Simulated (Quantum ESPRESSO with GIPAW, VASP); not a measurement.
# 17O in 13 crystals, by two programs

The database entry behind the starting cell differs from later determinations by our own check (about 0.1 % long), so it need not match the best structure at ambient conditions.

Calculated isotropic shieldings of 17O with PBE on the same structures, by gipaw.x (a patched development version of Quantum ESPRESSO, pslibrary recipes); cores included, no shape term, no spin-orbit coupling.

| crystal and site | σ gipaw.x (ppm) |
| --- | --- |
| SiO2 (P4_12_12), O5 | 217.5 |
| SiO2 (P3_121), O4 | 210.1 |
| MgO (Fm-3m), O2 | 189.1 |
| Al2O3 (R-3c), O5 | 169.0 |
| SiO2 (P4_2/mnm), O3 | 137.3 |
| HfO2 (Fm-3m), O2 | -131.5 |
| CaO (Fm-3m), O2 | -150.9 |
| BaZrO3 (Pm-3m), O3 | -170.4 |
| ZrO2 (Fm-3m), O2 | -196.4 |
| SrO (Fm-3m), O2 | -219.2 |
| BaTiO3 (P4mm), O3 | -344.9 |
| BaTiO3 (Pm-3m), O3 | -358.1 |
| BaTiO3 (P4mm), O5 | -364.4 |
| BaO (Fm-3m), O2 | -471.9 |

Q: How do VASP's shieldings compare, and is the difference a constant?

| crystal and site | σ VASP (ppm) | VASP less gipaw.x (ppm) | VASP dataset |
| --- | --- | --- | --- |
| SiO2 (P4_12_12), O5 | 214.6 | -2.9 | O |
| SiO2 (P3_121), O4 | 208.7 | -1.4 | O |
| MgO (Fm-3m), O2 | 187.9 | -1.3 | O |
| Al2O3 (R-3c), O5 | 165.3 | -3.8 | O |
| SiO2 (P4_2/mnm), O3 | 134.1 | -3.2 | O |
| HfO2 (Fm-3m), O2 | -132.1 | -0.6 | O_h |
| CaO (Fm-3m), O2 | -154.6 | -3.7 | O |
| BaZrO3 (Pm-3m), O3 | -171.9 | -1.6 | O |
| ZrO2 (Fm-3m), O2 | -203.4 | -7.0 | O |
| SrO (Fm-3m), O2 | -222.7 | -3.5 | O |
| BaTiO3 (P4mm), O3 | -350.8 | -5.9 | O |
| BaTiO3 (Pm-3m), O3 | -365.5 | -7.4 | O |
| BaTiO3 (P4mm), O5 | -371.2 | -6.8 | O |
| BaO (Fm-3m), O2 | -475.0 | -3.1 | O |

VASP lies -3.7 ppm from gipaw.x on average, with a scatter of 2.2 ppm r.m.s. over a range of 689 ppm; a straight line through the pairs has slope 1.005. A constant offset drops out when shifts are referenced, so the scatter is what limits agreement on shifts. The farthest from the mean is BaTiO3 (Pm-3m), O3, by -3.7 ppm.

Wall times in the study that this comes from, which may hold more runs than are used here (PBE), on shared hosts:

| program | run | formula | atoms | k-mesh | cutoff | hardware | runs | wall time |
| --- | --- | --- | --- | --- | --- | --- | --- | --- |
| Quantum ESPRESSO's pw.x | SCF | SiO2 | 12 | 3×3×2 | 55 Ry | 4 MPI ranks of Arm Neoverse V1 | 1 | 69 s |
| Quantum ESPRESSO's gipaw.x | NMR shieldings | SiO2 | 12 | 3×3×2 | 55 Ry | 4 MPI ranks of Arm Neoverse V1 | 1 | 2.8 min |
| VASP | NMR shieldings and field gradients | SiO2 | 12 | 4×4×3 | 560 eV | 4 MPI ranks of Intel Xeon Platinum 8488C (Sapphire Rapids) | 1 | not given |
| Quantum ESPRESSO's pw.x | SCF | BaTiO3 | 5 | 7×7×7 | 60 Ry | 4 MPI ranks of Intel Xeon Platinum 8488C (Sapphire Rapids) | 1 | 2.2 min |
| Quantum ESPRESSO's gipaw.x | NMR shieldings | BaTiO3 | 5 | 7×7×7 | 60 Ry | 4 MPI ranks of Intel Xeon Platinum 8488C (Sapphire Rapids) | 1 | 7.8 min |
| VASP | NMR shieldings and field gradients | BaTiO3 | 5 | 10×10×10 | 560 eV | 2 MPI ranks of Intel Xeon Platinum 8488C (Sapphire Rapids) | 1 | not given |
| Quantum ESPRESSO's pw.x | SCF | BaZrO3 | 5 | 7×7×7 | 55 Ry | 4 MPI ranks of Intel Xeon 6975P-C (Granite Rapids) | 1 | 51 s |
| Quantum ESPRESSO's gipaw.x | NMR shieldings | BaZrO3; SrO | 2 to 5 | 7×7×7 to 10×10×10 | 55 Ry | 4 MPI ranks of Intel Xeon 6975P-C (Granite Rapids) | 2 | 60 s to 2.3 min each |
| VASP | NMR shieldings and field gradients | BaZrO3; BaTiO3 | 5 | 6×6×6 to 10×10×10 | 560 eV | 2 MPI ranks of AMD EPYC 7R43 (Zen 3) | 2 | not given |
| Quantum ESPRESSO's pw.x | SCF | Al2O3 | 10 | 5×5×5 | 55 Ry | 4 MPI ranks of Arm Neoverse N1 | 1 | 2.4 min |
| Quantum ESPRESSO's gipaw.x | NMR shieldings | Al2O3 | 10 | 5×5×5 | 55 Ry | 4 MPI ranks of Arm Neoverse N1 | 1 | 10 min |
| VASP | NMR shieldings and field gradients | Al2O3 | 10 | 5×5×5 | 560 eV | 4 MPI ranks of AMD EPYC 7R43 (Zen 3) | 1 | not given |
| Quantum ESPRESSO | SCF | BaTiO3 | 5 | 9×9×9 | 60 Ry | 4 MPI ranks of AMD EPYC 9R45 (Zen 5) | 1 | 51 s |
| Quantum ESPRESSO's gipaw.x | NMR shieldings | BaTiO3; BaO | 2 to 5 | 9×9×9 to 11×11×11 | 55 Ry to 60 Ry | 4 MPI ranks of AMD EPYC 9R45 (Zen 5) | 2 | 82 s to 4.4 min each |
| Quantum ESPRESSO's pw.x | SCF | SiO2 | 9 | 3×3×3 | 55 Ry | 8 MPI ranks of Arm Neoverse V2 | 1 | 36 s |
| Quantum ESPRESSO's gipaw.x | NMR shieldings | SiO2 | 9 | 3×3×3 | 55 Ry | 8 MPI ranks of Arm Neoverse V2 | 1 | 97 s |
| VASP | NMR shieldings and field gradients | SiO2; BaO; CaO | 2 to 9 | 5×5×4 to 12×12×12 | 560 eV | 4 MPI ranks of Intel Xeon 6975P-C (Granite Rapids) | 3 | not given |
| Quantum ESPRESSO's pw.x | SCF | ZrO2; SiO2 | 3 to 6 | 4×4×6 to 8×8×8 | 55 Ry to 70 Ry | 4 MPI ranks of Arm Neoverse V2 | 2 | 15 to 63 s each |
| Quantum ESPRESSO's gipaw.x | NMR shieldings | ZrO2; SiO2 | 3 to 6 | 4×4×6 to 8×8×8 | 55 Ry to 70 Ry | 4 MPI ranks of Arm Neoverse V2 | 2 | 55 s to 6.2 min each |
| VASP | NMR shieldings and field gradients | ZrO2; HfO2; SrO | 2 to 3 | 8×8×8 | 560 eV to 1080 eV | 2 MPI ranks of Intel Xeon Platinum 8259CL at 2.50GHz (Skylake/Cascade Lake) | 3 | not given |
| Quantum ESPRESSO | SCF | HfO2 | 3 | 8×8×8 | 55 Ry | 8 MPI ranks of Arm Neoverse N1 | 1 | 26 s |
| Quantum ESPRESSO's gipaw.x | NMR shieldings | HfO2 | 3 | 8×8×8 | 55 Ry | 8 MPI ranks of Arm Neoverse N1 | 1 | 2 min |
| VASP | NMR shieldings and field gradients | SiO2 | 6 | 5×5×7 | 560 eV | 2 MPI ranks of Intel Xeon 6975P-C (Granite Rapids) | 1 | not given |
| Quantum ESPRESSO | SCF | SrO | 2 | 10×10×10 | 55 Ry | 4 MPI ranks of Intel Xeon 6975P-C (Granite Rapids) | 1 | 16 s |
| Quantum ESPRESSO's pw.x | SCF | BaO | 2 | 11×11×11 | 55 Ry | 4 MPI ranks of AMD EPYC 9R45 (Zen 5) | 1 | 13 s |
| Quantum ESPRESSO's pw.x | SCF | CaO | 2 | 8×8×8 | 55 Ry | 4 MPI ranks of Intel Xeon Platinum 8259CL at 2.50GHz (Skylake/Cascade Lake) | 1 | 21 s |
| Quantum ESPRESSO's gipaw.x | NMR shieldings | CaO | 2 | 8×8×8 | 55 Ry | 4 MPI ranks of Intel Xeon Platinum 8259CL at 2.50GHz (Skylake/Cascade Lake) | 1 | 44 s |
| Quantum ESPRESSO | SCF | MgO | 2 | 11×11×11 | 65 Ry | 4 MPI ranks of Intel Xeon at 2.70GHz | 1 | 15 s |
| Quantum ESPRESSO's gipaw.x | NMR shieldings | MgO | 2 | 11×11×11 | 65 Ry | 4 MPI ranks of Intel Xeon at 2.70GHz | 1 | 2.4 min |
| VASP | NMR shieldings and field gradients | MgO | 2 | 8×8×8 | 560 eV | 2 MPI ranks of AMD EPYC 9R14 (Zen 4) | 1 | not given |

Each time is that of one step. Some steps read the files of earlier runs, which need not all be listed here.

[Hosts, paths, dates, database ids (printed as entryN), source tags and the programs' standing remarks are cut or masked in the printed files.]

[This study's Quantum ESPRESSO runs used a patched development version (8.0dev).]
